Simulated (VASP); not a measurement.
# Si (I4_1/amd) in VASP: further runs

Runs on Si. Level: r2SCAN. Tasks: single point.

Program: VASP 6.6.1. These are calculated values, not measurements. Logs are shortened: lines on timing, memory, paths and dates and some standing lists are left out, and cuts for length are marked.

### Step 1. The cell of the first run

The structure is tetragonal, space group I4_1/amd (No. 141). Conventional cell: a = 3.840 Å, b = 3.840 Å, c = 4.888 Å, α = 90.00°, β = 90.00°, γ = 90.00°. Si (site symmetry -4m2) has 4 Si at 2.28 Å within 3.0 Å.

### Step 2. Single point, r2SCAN (strain -0.1000 x Voigt [0, 0, 1, 0, 0, 0])

POSCAR

```
Si
1.0
    0.0000000000      2.7154700000      2.4439230000
    2.7154700000      0.0000000000      2.4439230000
    2.7154700000      2.7154700000      0.0000000000
Si
2
Direct
    0.5000000000      0.5000000000      0.5000000000
    0.7500000000      0.7500000000      0.7500000000
```

INCAR.step1

```
ALGO = Normal
EDIFF = 1E-4
ENCUT = 520
GGA = PE
ISMEAR = 0
LASPH = True
LCHARG = False
LREAL = False
LWAVE = True
NBANDS = 11
NELM = 60
PREC = Accurate
SIGMA = 0.05
```

INCAR.step2

```
ALGO = Normal
EDIFF = 1E-6
ENCUT = 520
ISIF = 2
ISMEAR = 0
ISTART = 1
LASPH = True
LCHARG = True
LELF = True
LMIXTAU = True
LREAL = False
LVHAR = True
LWAVE = False
METAGGA = R2SCAN
NBANDS = 11
NELM = 60
PREC = Accurate
SIGMA = 0.05
```

KPOINTS

```
k-points
0
Gamma
  10 10 10
```

Potentials or basis: VASP PAW PBE potentials, release 64 (Si).

Started as:

```
cat potpaw_PBE.64/Si/POTCAR > POTCAR
cp INCAR.step1 INCAR
mpirun -np 1 vasp_std > vasp.out
cp INCAR.step2 INCAR
mpirun -np 1 vasp_std > vasp.out
```

OUTCAR:

```text
EDIFF = 1E-6
   ENCUT = 520
   ISIF = 2
   ISMEAR = 0
   ISTART = 1
   LASPH = True
   LREAL = False
   METAGGA = R2SCAN
   NELM = 60
   PREC = Accurate

 ion  position               nearest neighbor table
   1  0.500  0.500  0.500-   2 2.28   2 2.28   2 2.28   2 2.28
   2  0.750  0.750  0.750-   1 2.28   1 2.28   1 2.28   1 2.28

  LATTYP: Found a body centered tetragonal cell.
 ALAT       =     3.8402545022
 C/A-ratio  =     1.2727922061

  Lattice vectors:

 A1 = (   0.0000000000,  -2.7154700000,  -2.4439230000)
 A2 = (   0.0000000000,   2.7154700000,  -2.4439230000)
 A3 = (   2.7154700000,   0.0000000000,   2.4439230000)

Analysis of symmetry for initial positions (statically):
=====================================================================
 Subroutine PRICEL returns:
 Original cell was already a primitive cell.

 Routine SETGRP: Setting up the symmetry group for a
 body centered tetragonal supercell.

 Subroutine GETGRP returns: Found 16 space group operations
 (whereof  8 operations were pure point group operations)
 out of a pool of 16 trial point group operations.

The static configuration has the point symmetry D_2d.
 The point group associated with its full space group is D_4h.

Analysis of symmetry for dynamics (positions and initial velocities):
=====================================================================
 Subroutine PRICEL returns:
 Original cell was already a primitive cell.

 Routine SETGRP: Setting up the symmetry group for a
 body centered tetragonal supercell.

 Subroutine GETGRP returns: Found 16 space group operations
 (whereof  8 operations were pure point group operations)
 out of a pool of 16 trial point group operations.

The dynamic configuration has the point symmetry D_2d.
 The point group associated with its full space group is D_4h.

 Subroutine INISYM returns: Found 16 space group operations
 (whereof  8 operations are pure point group operations),
 and found     1 'primitive' translations

----------------------------------------------------------------------------------------

                                     Primitive cell

  volume of cell :      36.0419

  direct lattice vectors                    reciprocal lattice vectors
     0.000000000  2.715470000  2.443923000    -0.184130187  0.184130187  0.204589097
     2.715470000  0.000000000  2.443923000     0.184130187 -0.184130187  0.204589097
     2.715470000  2.715470000  0.000000000     0.184130187  0.184130187 -0.204589097

  length of vectors
     3.653291249  3.653291249  3.840254502     0.331156384  0.331156384  0.331156384

  position of ions in fractional coordinates (direct lattice)
     0.500000000  0.500000000  0.500000000
     0.750000000  0.750000000  0.750000000

  ion indices of the primitive-cell ions
   primitive index   ion index
                 1           1
                 2           2

----------------------------------------------------------------------------------------

 KPOINTS: k-points

Automatic generation of k-mesh.
 Grid dimensions read from file:
 generate k-points for:   10   10   10

 Generating k-lattice:

  Cartesian coordinates                     Fractional coordinates (reciprocal lattice)
    -0.018413019  0.018413019  0.020458910     0.100000000  0.000000000  0.000000000
     0.018413019 -0.018413019  0.020458910     0.000000000  0.100000000  0.000000000
     0.018413019  0.018413019 -0.020458910    -0.000000000 -0.000000000  0.100000000

  Length of vectors
     0.033115638  0.033115638  0.033115638

  Shift w.r.t. Gamma in fractional coordinates (k-lattice)
     0.000000000  0.000000000  0.000000000

 Subroutine IBZKPT returns following result:
 ===========================================

 Found    102 irreducible k-points:

 Following reciprocal coordinates:
            Coordinates               Weight
  0.000000  0.000000  0.000000      1.000000
  0.100000  0.000000  0.000000      8.000000
  0.200000  0.000000  0.000000      8.000000
  0.300000 -0.000000  0.000000      8.000000
  0.400000  0.000000  0.000000      8.000000
  0.500000 -0.000000  0.000000      4.000000
[... 16 lines left out ...]
  0.300000  0.300000  0.000000      2.000000
  0.400000  0.300000  0.000000      8.000000
 [... further k-points ...]
   k-points           NKPTS =    102   k-points in BZ     NKDIM =    102   number of bands    NBANDS=     11
   number of dos      NEDOS =    301   number of ions     NIONS =      2
   total plane-waves  NPLWV =  23520
   dimension x,y,z NGX =    28 NGY =   28 NGZ =   30
   dimension x,y,z NGXF=    56 NGYF=   56 NGZF=   60
   ions per type =               2
   NGX,Y,Z   is equivalent  to a cutoff of  12.74, 12.74, 12.99 a.u.
   NGXF,Y,Z  is equivalent  to a cutoff of  25.48, 25.48, 25.97 a.u.
 SYSTEM =  unknown system
   PREC   = accura    normal or accurate (medium, high low for compatibility)
   ISTART =      1    job   : 0-new  1-cont  2-samecut
   ICHARG =      0    charge: 1-file 2-atom 10-const
   ISPIN  =      1    spin polarized calculation?
   LNONCOLLINEAR =      F non collinear calculations
   LSORBIT =      F    spin-orbit coupling
   LASPH  =      T    aspherical Exc in radial PAW
   ENCUT  =  520.0 eV  38.22 Ry    6.18 a.u.   6.79  6.79  7.14*2*pi/ulx,y,z
   NELM   =     60;   NELMIN=  2; NELMDL=  0     # of ELM steps
   EDIFF  = 0.1E-05   stopping-criterion for ELM
   LREAL  =      F    real-space projection
   EDIFFG = 0.1E-04   stopping-criterion for IOM
   NSW    =      0    number of steps for IOM
   IBRION =     -1    ionic relax: 0-MD 1-quasi-New 2-CG
   NFREE  =      0    steps in history (QN), initial steepest desc. (CG)
   ISIF   =      2    stress and relaxation
   ISYM   =      2    0-nonsym 1-usesym 2-fastsym
   POTIM  = 0.5000    time-step for ionic-motion
   TEBEG  =    0.0;   TEEND  =   0.0 temperature during run
   PSTRESS=    0.0 pullay stress
   NELECT =       8.0000    total number of electrons
   NUPDOWN=      -1.0000    fix difference up-down
   EMIN   =  10.00;   EMAX   =-10.00  energy-range for DOS
   EFERMI =   0.00;   METHOD = LEGACY
   ISMEAR =     0;   SIGMA  =   0.05  broadening in eV -4-tet -1-fermi 0-gaus
   EFERMI_NEDOS =   21; number of points for ismear=-14 and -15
   IALGO  =     38    algorithm
   IMIX   =      4    mixing-type and parameters
     AMIX     =   0.40;   BMIX     =  1.00
     AMIX_MAG =   1.60;   BMIX_MAG =  1.00
  volume/ion in A,a.u.               =      18.02       121.61
  Fermi-wavevector in a.u.,A,eV,Ry     =   0.991218  1.873130 13.367890  0.982512
  Thomas-Fermi vector in A             =   2.122943
   LORBIT       =      0    0 simple, 1 ext, 2 COOP (PROOUT), +10 PAW based schemes
   METAGGA = R2SCAN    functional components
   LHFCALC =     F    Hartree Fock is set to
   AEXX    =    0.0000 exact exchange contribution
   IVDW    =     0    specifies the selected vdW correction
   LEPSILON=     F    determine dielectric tensor
   LRPA    =     F    only Hartree local field effects (RPA)
 non-spin polarized calculation
 Gauss-broadening in eV      SIGMA  =   0.05
  energy-cutoff  :      520.00
  volume of cell :       36.04
 maximum number of plane-waves:       988
   NGX = 13   NGY = 13   NGZ = 15

 number of electron       8.0000000 magnetization

 Free energy of the ion-electron system (eV)
  ---------------------------------------------------
  ext. energy  EPLUGINS =         0.00000000
  ---------------------------------------------------
  free energy    TOTEN  =       -17.31405493 eV

  energy without entropy =      -17.31377370  energy(sigma->0) =      -17.31391432

 E-fermi :   7.0034     XC(G=0): -10.2932

 val. band max:        6.9895163708   @ k =   0.1000   0.0000   0.0000
 cond. band min:       7.0738109275   @ k =   0.5000   0.4000   0.0000
 fundamental gap:      0.0842945567
 Fermi energy:         7.0033881969

 k-point     1 :       0.0000    0.0000    0.0000
  band No.  band energies     occupation
      1      -6.4350      2.00000
      2       6.6434      2.00000
      3       6.6435      2.00000
      4       7.3768      0.00000
      5       9.4629      0.00000
      6       9.8764      0.00000
      7       9.8764      0.00000
      8      12.0779      0.00000
      9      14.0095      0.00000
     10      15.8830      0.00000
     11      16.1138      0.00000

 k-point     2 :       0.1000    0.0000    0.0000
  band No.  band energies     occupation
      1      -6.2837      2.00000
      2       5.6350      2.00000
      3       6.3725      2.00000
      4       6.9895      1.30520
      5       9.6362      0.00000
      6      10.1876      0.00000
      7      10.2405      0.00000
      8      12.8210      0.00000
      9      13.7929      0.00000
     10      15.3247      0.00000
     11      16.7032      0.00000

 k-point     3 :       0.2000    0.0000    0.0000
  band No.  band energies     occupation
      1      -5.8359      2.00000
      2       3.6209      2.00000
      3       5.8485      2.00000
      4       6.5872      2.00000
      5       9.5067      0.00000
      6      10.5259      0.00000
      7      10.8296      0.00000
      8      13.9572      0.00000
      9      14.3257      0.00000
     10      14.8825      0.00000
     11      17.5015      0.00000

 k-point     4 :       0.3000   -0.0000    0.0000
  band No.  band energies     occupation
      1      -5.1186      2.00000
      2       1.6062      2.00000
      3       5.3804      2.00000
      4       6.2783      2.00000
      5       9.1308      0.00000
      6      10.3490      0.00000
      7      11.3113      0.00000
      8      14.8135      0.00000
      9      15.2182      0.00000
     10      15.8941      0.00000
     11      17.6173      0.00000
[... 239 lines left out ...]
 k-point    22 :      -0.2000    0.2000    0.0000
  band No.  band energies     occupation
      1      -4.9594      2.00000
      2       2.3061      2.00000
      3       3.8797      2.00000
      4       5.3430      2.00000
      5       9.5884      0.00000
      6      11.4136      0.00000
      7      12.2965      0.00000
      8      13.0514      0.00000
      9      13.7054      0.00000
     10      18.4696      0.00000
     11      18.8693      0.00000

 k-point    23 :       0.3000    0.3000    0.0000
  band No.  band energies     occupation
      1      -4.4247      2.00000
      2       2.7926      2.00000
      3       3.7935      2.00000
      4       3.7935      2.00000
      5       7.1387      0.00013
      6       9.5240      0.00000
      7      14.4256      0.00000
      8      14.4256      0.00000
      9      16.2809      0.00000
     10      18.6196      0.00000
     11      22.0187      0.00000

 k-point    24 :       0.4000    0.3000    0.0000
  band No.  band energies     occupation
      1      -3.6555      2.00000
      2       1.4386      2.00000
      3       3.3761      2.00000
      4       3.5141      2.00000
      5       7.3263      0.00000
      6       8.9709      0.00000
      7      14.5463      0.00000
      8      14.9267      0.00000
      9      18.0160      0.00000
     10      20.2193      0.00000
     11      21.0874      0.00000

 [... further k-points ...]
[... 5 lines left out ...]
  --------------------------------------------------------------------------------------
  -------------------------------------------------------------------------------------
  Total        2.2481935      2.2481935      4.1708953      0.0000000     -0.0000000     -0.0000000
  in kB       99.9393982     99.9393982    185.4096504      0.0000000     -0.0000000     -0.0000000
  external PRESSURE =     128.4294823 kB  Pullay stress =       0.0000000 kB

 VOLUME and BASIS-vectors are now :
 -----------------------------------------------------------------------------
  energy-cutoff  :      520.00
  volume of cell :       36.04
      direct lattice vectors                 reciprocal lattice vectors
     0.000000000  2.715470000  2.443923000    -0.184130187  0.184130187  0.204589097
     2.715470000  0.000000000  2.443923000     0.184130187 -0.184130187  0.204589097
     2.715470000  2.715470000  0.000000000     0.184130187  0.184130187 -0.204589097

 POSITION                                       TOTAL-FORCE (eV/Angst)
 -----------------------------------------------------------------------------------
      2.71547      2.71547      2.44392        -0.000000     -0.000000     -0.000000
      4.07320      4.07320      3.66588         0.000000      0.000000      0.000000
 -----------------------------------------------------------------------------------
    total drift:                                0.000000      0.000000     -0.000000

  FREE ENERGIE OF THE ION-ELECTRON SYSTEM (eV)
  ---------------------------------------------------
  free  energy   TOTEN  =       -17.3140549343 eV

  energy  without entropy=      -17.3137737004  energy(sigma->0) =      -17.31391432
```

Wall time 74 s (1 thread of Intel Xeon 6975P-C (Granite Rapids), shared host); peak memory 0.17 GiB.

What came out:

- Free energy: -17.3141 eV
- Pressure: 12.8 GPa
- Band gap on the k mesh: zero (band 4 reaches 7.38 eV, above the bottom of band 5 at 6.77 eV)

Levels at points of the mesh, in eV from the Fermi level:
| k point | band 1 | band 2 | band 3 | band 4 | band 5 | band 6 | band 7 | band 8 | band 9 |
| --- | --- | --- | --- | --- | --- | --- | --- | --- | --- |
| (0.00, 0.00, 0.00) | -13.44 | -0.36 | -0.36 | 0.37 | 2.46 | 2.87 | 2.87 | 5.07 | 7.01 |
| (0.50, 0.00, 0.00) | -10.68 | -7.94 | -2.03 | -0.97 | 1.72 | 2.93 | 4.39 | 8.57 | 10.54 |
| (0.50, 0.50, 0.00) | -8.15 | -8.15 | -4.02 | -4.02 | -0.03 | -0.03 | 11.48 | 11.48 | 12.10 |
| (0.50, 0.00, 0.50) | -8.90 | -8.90 | -3.08 | -3.08 | 0.93 | 0.93 | 10.33 | 10.33 | 12.67 |

Caveat: the cell differs from its parent crystal (strain -0.1000 x Voigt [0, 0, 1, 0, 0, 0]); the PAW data sets were made with another functional, which shifts forces and pressure a little.

(Part 1 of 2 ends here.)
